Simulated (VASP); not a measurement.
# CdAg (Cmmm) in VASP: a series of runs

Runs on CdAg. Level: PBEsol. Tasks: single point.

Everything below comes from runs of VASP 6.6.1. Logs are shortened: lines on timing, memory, paths and dates and some standing lists are left out, and cuts for length are marked.

### Step 1. The cell of the first run

The structure is orthorhombic, space group Cmmm (No. 65). The conventional cell has a = 3.405 Å, b = 4.862 Å, c = 4.755 Å, α = 90.00°, β = 90.00°, γ = 90.00°. Cd (site symmetry mmm) has 8 Ag at 2.92 to 3.40 Å and 6 Cd at 2.97 to 3.41 Å within 3.9 Å. Within 3.9 Å of Ag (site symmetry mmm) lie 8 Cd at 2.92 to 3.40 Å and 6 Ag at 2.97 to 3.41 Å.

### Step 2. Single point, PBEsol

INCAR reads:

```
SYSTEM = CdAg
ALGO = Normal ; EDIFF = 1E-6
ENCUT = 520 ; GGA = PS
ISIF = 2 ; ISMEAR = 1
LASPH = .True. ; LCHARG = .True.
LELF = .True. ; LREAL = .False.
LVHAR = .True. ; LWAVE = .False.
NBANDS = 18 ; NELM = 60
PREC = Accurate ; SIGMA = 0.2
```

KPOINTS reads:

```
k-points
0
Gamma
  10 10 6
  0 0 0
```

POSCAR reads:

```
CdAg
1.0
    1.7027375783     -2.4308519495      0.0000000000
    1.7027375783      2.4308519495      0.0000000000
    0.0000000000      0.0000000000      4.7551139777
Cd Ag
1 1
Direct
    0.5000000000      0.5000000000      0.5000000000
    0.0000000000      0.0000000000      0.0000000000
```

Potentials or basis: VASP PAW PBE potentials, release 64 (Cd, Ag).

Run with:

```sh
cat potpaw_PBE.64/Cd/POTCAR potpaw_PBE.64/Ag/POTCAR > POTCAR
mpirun -np 1 vasp_std > vasp.out
```

OUTCAR:

```text
SYSTEM = CdAg
   EDIFF = 1E-6
   ENCUT = 520
   GGA = PS
   ISIF = 2
   ISMEAR = 1
   LASPH = .True.
   LREAL = .False.
   NELM = 60
   PREC = Accurate

 ion  position               nearest neighbor table
   1  0.500  0.500  0.500-   2 2.92   2 2.92   2 2.92   2 2.92   2 3.40   2 3.40   2 3.40   2 3.40

   2  0.000  0.000  0.000-   1 2.92   1 2.92   1 2.92   1 2.92   1 3.40   1 3.40   1 3.40   1 3.40

  LATTYP: Found a base centered orthorhombic cell.
 ALAT       =     3.4054751566
 B/A-ratio  =     1.4276139673
 C/A-ratio  =     1.3963143935

  Lattice vectors:

 A1 = (   1.7027375783,  -2.4308519495,   0.0000000000)
 A2 = (   1.7027375783,   2.4308519495,   0.0000000000)
 A3 = (   0.0000000000,   0.0000000000,   4.7551139777)

Analysis of symmetry for initial positions (statically):
=====================================================================
 Subroutine PRICEL returns:
 Original cell was already a primitive cell.

 Routine SETGRP: Setting up the symmetry group for a
 base centered orthorhombic supercell.

 Subroutine GETGRP returns: Found  8 space group operations
 (whereof  8 operations were pure point group operations)
 out of a pool of  8 trial point group operations.

The static configuration has the point symmetry D_2h.

Analysis of symmetry for dynamics (positions and initial velocities):
=====================================================================
 Subroutine PRICEL returns:
 Original cell was already a primitive cell.

 Routine SETGRP: Setting up the symmetry group for a
 base centered orthorhombic supercell.

 Subroutine GETGRP returns: Found  8 space group operations
 (whereof  8 operations were pure point group operations)
 out of a pool of  8 trial point group operations.

The dynamic configuration has the point symmetry D_2h.

 Subroutine INISYM returns: Found  8 space group operations
 (whereof  8 operations are pure point group operations),
 and found     1 'primitive' translations

----------------------------------------------------------------------------------------

                                     Primitive cell

  volume of cell :      39.3638

  direct lattice vectors                    reciprocal lattice vectors
     1.702737578 -2.430851950  0.000000000     0.293644779 -0.205689203  0.000000000
     1.702737578  2.430851950  0.000000000     0.293644779  0.205689203  0.000000000
     0.000000000  0.000000000  4.755113978     0.000000000  0.000000000  0.210299901

  length of vectors
     2.967887542  2.967887542  4.755113978     0.358518207  0.358518207  0.210299901

  position of ions in fractional coordinates (direct lattice)
     0.500000000  0.500000000  0.500000000
     0.000000000  0.000000000  0.000000000

  ion indices of the primitive-cell ions
   primitive index   ion index
                 1           1
                 2           2

----------------------------------------------------------------------------------------

 KPOINTS: k-points

Automatic generation of k-mesh.
 Grid dimensions read from file:
 generate k-points for:   10   10    6

 Generating k-lattice:

  Cartesian coordinates                     Fractional coordinates (reciprocal lattice)
     0.029364478 -0.020568920  0.000000000     0.100000000  0.000000000  0.000000000
     0.029364478  0.020568920  0.000000000     0.000000000  0.100000000  0.000000000
     0.000000000  0.000000000  0.035049984     0.000000000  0.000000000  0.166666667

  Length of vectors
     0.035851821  0.035851821  0.035049984

  Shift w.r.t. Gamma in fractional coordinates (k-lattice)
     0.000000000  0.000000000  0.000000000

 Subroutine IBZKPT returns following result:
 ===========================================

 Found    124 irreducible k-points:

 Following reciprocal coordinates:
            Coordinates               Weight
  0.000000  0.000000  0.000000      1.000000
  0.100000  0.000000  0.000000      4.000000
  0.200000  0.000000  0.000000      4.000000
  0.300000  0.000000  0.000000      4.000000
  0.400000  0.000000  0.000000      4.000000
  0.500000  0.000000  0.000000      2.000000
[... 16 lines left out ...]
  0.300000  0.300000  0.000000      2.000000
  0.400000  0.300000  0.000000      4.000000
 [... further k-points ...]
   k-points           NKPTS =    124   k-points in BZ     NKDIM =    124   number of bands    NBANDS=     18
   number of dos      NEDOS =    301   number of ions     NIONS =      2
   total plane-waves  NPLWV =  20736
   dimension x,y,z NGX =    24 NGY =   24 NGZ =   36
   dimension x,y,z NGXF=    48 NGYF=   48 NGZF=   72
   ions per type =               1   1
   NGX,Y,Z   is equivalent  to a cutoff of  13.44, 13.44, 12.59 a.u.
   NGXF,Y,Z  is equivalent  to a cutoff of  26.89, 26.89, 25.17 a.u.
 SYSTEM =  CdAg
   PREC   = accura    normal or accurate (medium, high low for compatibility)
   ISTART =      0    job   : 0-new  1-cont  2-samecut
   ICHARG =      2    charge: 1-file 2-atom 10-const
   ISPIN  =      1    spin polarized calculation?
   LNONCOLLINEAR =      F non collinear calculations
   LSORBIT =      F    spin-orbit coupling
   LASPH  =      T    aspherical Exc in radial PAW
   ENCUT  =  520.0 eV  38.22 Ry    6.18 a.u.   5.52  5.52  8.84*2*pi/ulx,y,z
   NELM   =     60;   NELMIN=  2; NELMDL= -5     # of ELM steps
   EDIFF  = 0.1E-05   stopping-criterion for ELM
   LREAL  =      F    real-space projection
   EDIFFG = 0.1E-04   stopping-criterion for IOM
   NSW    =      0    number of steps for IOM
   IBRION =     -1    ionic relax: 0-MD 1-quasi-New 2-CG
   NFREE  =      0    steps in history (QN), initial steepest desc. (CG)
   ISIF   =      2    stress and relaxation
   ISYM   =      2    0-nonsym 1-usesym 2-fastsym
   POTIM  = 0.5000    time-step for ionic-motion
   TEBEG  =    0.0;   TEEND  =   0.0 temperature during run
   PSTRESS=    0.0 pullay stress
   NELECT =      23.0000    total number of electrons
   NUPDOWN=      -1.0000    fix difference up-down
   EMIN   =  10.00;   EMAX   =-10.00  energy-range for DOS
   EFERMI =   0.00;   METHOD = LEGACY
   ISMEAR =     1;   SIGMA  =   0.20  broadening in eV -4-tet -1-fermi 0-gaus
   EFERMI_NEDOS =   21; number of points for ismear=-14 and -15
   IALGO  =     38    algorithm
   IMIX   =      4    mixing-type and parameters
     AMIX     =   0.40;   BMIX     =  1.00
     AMIX_MAG =   1.60;   BMIX_MAG =  1.00
  volume/ion in A,a.u.               =      19.68       132.82
  Fermi-wavevector in a.u.,A,eV,Ry     =   1.368627  2.586330 25.485610  1.873139
  Thomas-Fermi vector in A             =   2.494574
   LORBIT       =      0    0 simple, 1 ext, 2 COOP (PROOUT), +10 PAW based schemes
   GGA     = PS    functional components
   LHFCALC =     F    Hartree Fock is set to
   AEXX    =    0.0000 exact exchange contribution
   IVDW    =     0    specifies the selected vdW correction
   LEPSILON=     F    determine dielectric tensor
   LRPA    =     F    only Hartree local field effects (RPA)
 non-spin polarized calculation
 Methfessel and Paxton  Order N= 1 SIGMA  =   0.20
  energy-cutoff  :      520.00
  volume of cell :       39.36
 maximum number of plane-waves:      1081
 NGX is ok and might be reduce to    24
   NGX = 11   NGY = 11   NGZ = 17

 number of electron      23.0000010 magnetization

 Free energy of the ion-electron system (eV)
  ---------------------------------------------------
  ext. energy  EPLUGINS =         0.00000000
  ---------------------------------------------------
  free energy    TOTEN  =        -4.51131484 eV

  energy without entropy =       -4.50952080  energy(sigma->0) =       -4.51071683

 E-fermi :   5.0048     XC(G=0): -11.6620

 val. band max:        4.9937552962   @ k =   0.5000   0.5000   0.3333
 cond. band min:       5.0101217430   @ k =   0.3000   0.2000   0.3333
 fundamental gap:      0.0163664468
 Fermi energy:         5.0047714472

 k-point     1 :       0.0000    0.0000    0.0000
  band No.  band energies     occupation
      1      -4.4227      2.00000
      2      -4.4023      2.00000
      3      -3.6379      2.00000
      4      -3.5933      2.00000
      5      -3.3701      2.00000
      6      -3.3622      2.00000
[... 10 lines left out ...]
     17      21.4245      0.00000
     18      21.6319      0.00000

 k-point     2 :       0.1000    0.0000    0.0000
  band No.  band energies     occupation
      1      -4.4085      2.00000
      2      -4.3061      2.00000
      3      -3.6718      2.00000
      4      -3.5862      2.00000
      5      -3.3958      2.00000
      6      -3.1776      2.00000
[... 10 lines left out ...]
     17      20.8597      0.00000
     18      21.5539      0.00000

 k-point     3 :       0.2000    0.0000    0.0000
  band No.  band energies     occupation
      1      -4.4234      2.00000
      2      -4.0551      2.00000
      3      -3.7923      2.00000
      4      -3.5497      2.00000
      5      -3.4444      2.00000
      6      -2.5674      2.00000
[... 10 lines left out ...]
     17      18.5954      0.00000
     18      20.1823      0.00000

 k-point     4 :       0.3000    0.0000    0.0000
  band No.  band energies     occupation
      1      -4.4738      2.00000
      2      -3.9678      2.00000
      3      -3.8078      2.00000
      4      -3.4642      2.00000
      5      -3.4469      2.00000
      6      -1.5794      2.00000
[... 375 lines left out ...]
      4      -3.7487      2.00000
      5      -3.6853      2.00000
      6      -2.2866      2.00000
[... 10 lines left out ...]
     17      19.5261      0.00000
     18      20.8921      0.00000

 k-point    23 :       0.3000    0.3000    0.0000
  band No.  band energies     occupation
      1      -3.9800      2.00000
      2      -3.9332      2.00000
      3      -3.8838      2.00000
      4      -3.8057      2.00000
      5      -3.6682      2.00000
      6       0.0923      2.00000
[... 10 lines left out ...]
     17      13.6156      0.00000
     18      15.3801      0.00000

 k-point    24 :       0.4000    0.3000    0.0000
  band No.  band energies     occupation
      1      -4.1386      2.00000
      2      -4.0706      2.00000
      3      -3.9159      2.00000
      4      -3.7090      2.00000
      5      -3.5031      2.00000
      6       0.0686      2.00000
[... 10 lines left out ...]
     17      12.6393      0.00000
     18      15.5398      0.00000

 [... further k-points ...]

------------------------ aborting loop because EDIFF is reached ----------------------------------------

  FORCE on cell =-STRESS in cart. coord.  units (eV):
  Direction    XX          YY          ZZ          XY          YZ          ZX
  --------------------------------------------------------------------------------------
  -------------------------------------------------------------------------------------
  Total       -1.3510066     -1.4332951     -1.3204794      0.0000000      0.0000000      0.0000000
  in kB      -54.9883770    -58.3376643    -53.7458650      0.0000000      0.0000000      0.0000000
  external PRESSURE =     -55.6906354 kB  Pullay stress =       0.0000000 kB

 VOLUME and BASIS-vectors are now :
 -----------------------------------------------------------------------------
  energy-cutoff  :      520.00
  volume of cell :       39.36
      direct lattice vectors                 reciprocal lattice vectors
     1.702737578 -2.430851950  0.000000000     0.293644779 -0.205689203  0.000000000
     1.702737578  2.430851950  0.000000000     0.293644779  0.205689203  0.000000000
     0.000000000  0.000000000  4.755113978     0.000000000  0.000000000  0.210299901

 POSITION                                       TOTAL-FORCE (eV/Angst)
 -----------------------------------------------------------------------------------
      1.70274      0.00000      2.37756         0.000000      0.000000      0.000000
      0.00000      0.00000      0.00000        -0.000000      0.000000      0.000000
 -----------------------------------------------------------------------------------
    total drift:                                0.000000      0.000000     -0.000000

  FREE ENERGIE OF THE ION-ELECTRON SYSTEM (eV)
  ---------------------------------------------------
  free  energy   TOTEN  =        -4.5113148406 eV

  energy  without entropy=       -4.5095207952  energy(sigma->0) =       -4.51071683
```

Wall time 48 s (1 thread of Intel Xeon Platinum 8488C (Sapphire Rapids), shared host); peak memory 0.22 GiB.

What came out:

| Property | Result |
| --- | --- |
| Free energy | -4.5113 eV |
| Pressure | -5.6 GPa |
| Band gap on the k mesh | zero (an odd number of electrons rules out a gap without spin polarisation) |

Stress tensor (GPa, compression positive):
```
-5.50  0.00  0.00
 0.00 -5.83  0.00
 0.00  0.00 -5.37
```

Levels at points of the mesh, in eV from the Fermi level:
```
           k point  band 9  band 10  band 11  band 12  band 13  band 14  band 15  band 16
(0.00, 0.00, 0.00)   -4.02    -3.95    -3.88    -1.15     1.61    11.24    11.36    15.99
(0.50, 0.00, 0.00)   -4.06    -3.67    -2.41    -1.16     5.13     5.76     5.89     6.11
(0.50, 0.50, 0.00)   -4.23    -3.20    -1.47     1.07     4.76     4.84     5.11     8.86
(0.00, 0.00, 0.50)   -4.79    -4.20    -4.05    -3.89     9.34     9.73    13.16    13.70
(0.50, 0.00, 0.50)   -4.01    -3.52    -1.76    -0.80     0.66     2.05    10.66    11.63
(0.50, 0.50, 0.50)   -4.24    -3.20     0.99     1.01     1.89     2.88     6.97     8.22
```

Caveat: the cell stands under tension; the PAW data sets were made with another functional, which shifts forces and pressure a little.

### Step 3. Single point, PBEsol

This run uses another cell than the first one, of 20.06 Å³/atom.

INCAR reads:

```
ALGO = Normal
EDIFF = 1E-7
ENCUT = 520
GGA = PS
ISIF = 2
ISMEAR = 1
LASPH = T
LCHARG = F
LREAL = F
LWAVE = F
NBANDS = 18
NELM = 60
PREC = Accurate
SIGMA = 0.2
```

KPOINTS reads:

```
k-points
0
Gamma
  10 10 6
```

POSCAR reads:

```
CdAg
1.0
    1.7135833330     -2.4463355004      0.0000000000
    1.7135833330      2.4463355004      0.0000000000
    0.0000000000      0.0000000000      4.7854021444
Cd Ag
1 1
Direct
    0.5000000000      0.5000000000      0.5000000000
    0.0000000000      0.0000000000      0.0000000000
```

Potentials or basis: VASP PAW PBE potentials, release 64 (Cd, Ag).

Run with:

```sh
cat potpaw_PBE.64/Cd/POTCAR potpaw_PBE.64/Ag/POTCAR > POTCAR
mpirun -np 1 vasp_std > vasp.out
```

Wall time 46 s (1 thread of Intel Xeon Platinum 8488C (Sapphire Rapids), shared host); peak memory 0.22 GiB.

Results (log left out):

```
Free energy            : -4.4827 eV
Pressure               : -6.6 GPa
Band gap on the k mesh : zero (an odd number of electrons rules out a gap without spin polarisation)
```

Stress tensor (GPa, compression positive):
```
-6.57  0.00  0.00
 0.00 -6.85  0.00
 0.00  0.00 -6.49
```

Levels at points of the mesh, in eV from the Fermi level:
```
           k point  band 9  band 10  band 11  band 12  band 13  band 14  band 15  band 16
(0.00, 0.00, 0.00)   -3.98    -3.92    -3.84    -1.09     1.54    11.09    11.28    15.80
(0.50, 0.00, 0.00)   -4.02    -3.64    -2.39    -1.15     5.05     5.66     5.83     6.03
(0.50, 0.50, 0.00)   -4.19    -3.19    -1.40     1.00     4.73     4.80     5.07     8.64
(0.00, 0.00, 0.50)   -4.71    -4.15    -4.01    -3.85     9.23     9.59    13.04    13.49
(0.50, 0.00, 0.50)   -3.97    -3.50    -1.69    -0.74     0.59     1.99    10.55    11.50
(0.50, 0.50, 0.50)   -4.19    -3.19     0.96     0.99     1.89     2.82     6.89     8.14
```

Caveat: the cell stands under tension; the PAW data sets were made with another functional, which shifts forces and pressure a little.

The gap in the log of VASP goes by the Fermi energy; the results here count the filled bands.